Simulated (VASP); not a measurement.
# Settings for ZrS₂: band structure

ZrS₂, P-3m1 (no. 164), 3 atoms in the cell. TB-mBJ; PAW potentials Zr_sv, S (PBE set). VASP 6.6.1.

Wanted: band energies at the path's corners within 0.02 eV; smallest gap over path and mesh within 0.01 eV.

What the run is for: bands; Accuracy asked: standard; Route: KPOINTS_OPT.

Band energies at the path's corners: counted from the valence top.

POSCAR:
```
ZrS2
1.0
    3.6913825498      0.0000000000      0.0000000000
   -1.8456912749      3.1968310632      0.0000000000
    0.0000000000      0.0000000000      6.0410770100
Zr S
1 2
Direct
    0.0000000000      0.0000000000      0.0000000000
    0.3333333333      0.6666666667      0.2379099700
    0.6666666667      0.3333333333      0.7620900300
```

The series start from Plane-wave cutoff (eV): 300; k-point mesh: 6 × 6 × 3; k points a path segment: 12; Electronic threshold (eV): 1e-6; Precision mode (PREC): Accurate; Bands in all (NBANDS): 25; Aspherical gradient terms in the spheres (LASPH): yes; Highest l that the mixer handles (LMAXMIX): 4. Each series keeps the choices made before it, and each single choice may use up half of a tolerance. Times cover all steps of a run.

## Plane-wave cutoff (eV)

| Plane-wave cutoff (eV) | Band energies at the path's corners, largest deviation (eV) | Smallest gap over path and mesh (eV) | Time (s) |
|---|---|---|---|
| 210 | 0.015 | 1.572 | 34 |
| 260 | 0.010 | 1.564 | 38 |
| 300 | 0.010 | 1.565 | 44 |
| 340 | 0.009 | 1.565 | 42 |
| 420 | 0.004 | 1.570 | 80 |
| 520 (reference) | 0.000 | 1.574 | 99 |

Chosen: 420, the loosest value from which every tighter one stays within half of the tolerance.

## k-point mesh

| k-point mesh | Band energies at the path's corners, largest deviation (eV) | Smallest gap over path and mesh (eV) | Time (s) |
|---|---|---|---|
| 2 × 2 × 2 | 0.233 | 1.448 | 60 |
| 3 × 3 × 2 | 0.063 | 1.546 | 53 |
| 4 × 4 × 2 | 0.031 | 1.555 | 55 |
| 5 × 5 × 3 | 0.011 | 1.566 | 64 |
| 6 × 6 × 3 | 0.004 | 1.570 | 80 |
| 7 × 7 × 4 | 0.002 | 1.571 | 79 |
| 9 × 9 × 5 (reference) | 0.000 | 1.572 | 136 |

Chosen: 6 × 6 × 3.

## Electronic threshold (eV)

| Electronic threshold (eV) | Band energies at the path's corners, largest deviation (eV) | Smallest gap over path and mesh (eV) | Time (s) |
|---|---|---|---|
| 0.001 | 0.000 | 1.570 | 52 |
| 0.0001 | 0.000 | 1.569 | 60 |
| 1e-5 | 0.000 | 1.569 | 63 |
| 1e-6 | 0.000 | 1.570 | 80 |
| 1e-7 (reference) | 0.000 | 1.570 | 82 |

Chosen: 0.001.

## Precision mode (PREC)

| Precision mode (PREC) | Band energies at the path's corners, largest deviation (eV) | Smallest gap over path and mesh (eV) | Time (s) |
|---|---|---|---|
| SingleN | 0.016 | 1.556 | 25 |
| Normal | 0.000 | 1.570 | 29 |
| Accurate (reference) | 0.000 | 1.570 | 52 |

Chosen: Normal.

## Bands in all (NBANDS)

| Bands in all (NBANDS) | Band energies at the path's corners, largest deviation (eV) | Smallest gap over path and mesh (eV) | Time (s) |
|---|---|---|---|
| 15 | 0.037 | 1.537 | 20 |
| 16 | 0.001 | 1.567 | 22 |
| 18 | 0.001 | 1.569 | 28 |
| 25 | 0.001 | 1.570 | 29 |
| 35 (reference) | 0.000 | 1.568 | 38 |

Chosen: 16.

## Aspherical gradient terms in the spheres (LASPH)

| Aspherical gradient terms in the spheres (LASPH) | Band energies at the path's corners, largest deviation (eV) | Smallest gap over path and mesh (eV) | Time (s) |
|---|---|---|---|
| yes | 0.000 | 1.567 | 22 |
| no | 0.024 | 1.559 | 16 |

Chosen: yes; no other choice that stays within half of the tolerance saves 30 % of the time.

## Highest l that the mixer handles (LMAXMIX)

| Highest l that the mixer handles (LMAXMIX) | Band energies at the path's corners, largest deviation (eV) | Smallest gap over path and mesh (eV) | Time (s) |
|---|---|---|---|
| 4 | 0.000 | 1.567 | 22 |
| 2 | 0.004 | 1.571 | 25 |
| 6 | 0.000 | 1.567 | 22 |

Chosen: 4.

## All choices together

| Input | Band energies at the path's corners, largest deviation (eV) | Smallest gap over path and mesh (eV) | Time (s) |
|---|---|---|---|
| the program's defaults (naive) | no result | no result | 15 |
| chosen settings | 0.010 | 1.567 | 22 |
| reference settings throughout | 0.000 | 1.575 | 315 |

The tolerance is met.

## The input

INCAR.step1:
```
ISMEAR = 0 ; SIGMA = 0.03
LWAVE = T ; LCHARG = F
NBANDS = 16 ; PREC = Normal
LASPH = T ; LREAL = F
ALGO = Normal ; EDIFF = 0.001
NELM = 120 ; GGA_COMPAT = F
ENCUT = 420 ; EFERMI = MIDGAP
LMAXMIX = 4 ; GGA = PE
```

INCAR.step2, as INCAR.step1 but for:
```
- LWAVE = T
- GGA = PE
+ METAGGA = MBJ
+ LWAVE = F
+ LMIXTAU = T
+ ISTART = 1
```

KPOINTS:
```
Automatic mesh
0
Gamma
  6 6 3
  0 0 0
```

KPOINTS_OPT:
```
path GMKGALHA,LM,KH
12
line-mode
reciprocal
 0.0000000000  0.0000000000  0.0000000000  G
 0.5000000000  0.0000000000  0.0000000000  M

 0.5000000000  0.0000000000  0.0000000000  M
 0.3333333333  0.3333333333  0.0000000000  K

 0.3333333333  0.3333333333  0.0000000000  K
 0.0000000000  0.0000000000  0.0000000000  G

 0.0000000000  0.0000000000  0.0000000000  G
 0.0000000000  0.0000000000  0.5000000000  A

 0.0000000000  0.0000000000  0.5000000000  A
 0.5000000000  0.0000000000  0.5000000000  L

 0.5000000000  0.0000000000  0.5000000000  L
 0.3333333333  0.3333333333  0.5000000000  H

 0.3333333333  0.3333333333  0.5000000000  H
 0.0000000000  0.0000000000  0.5000000000  A

 0.5000000000  0.0000000000  0.5000000000  L
 0.5000000000  0.0000000000  0.0000000000  M

 0.3333333333  0.3333333333  0.0000000000  K
 0.3333333333  0.3333333333  0.5000000000  H
```

Commands (each step's output is kept before the next begins):
```
cat potpaw_PBE.64/Zr_sv/POTCAR potpaw_PBE.64/S/POTCAR > POTCAR
cp INCAR.step1 INCAR
mpirun -np 1 vasp_std > vasp.out
cp INCAR.step2 INCAR
mpirun -np 1 vasp_std > vasp.out
```

The chosen input took VASP 6.6.1 22 s on 1 core (Intel Xeon 6975P-C (Granite Rapids)), a shared host.

## An input that fails: one k point for a small cell

It runs to its end, but against the unchanged starting input it is off by 0.764 eV in the band energies at the path's corners, 0.543 eV in the smallest gap over path and mesh.

k mesh: 6 × 6 × 3 becomes 1 × 1 × 1.

Changes against the starting input:
```
(all steps)
- NELM = 120
+ NELM = 83
```
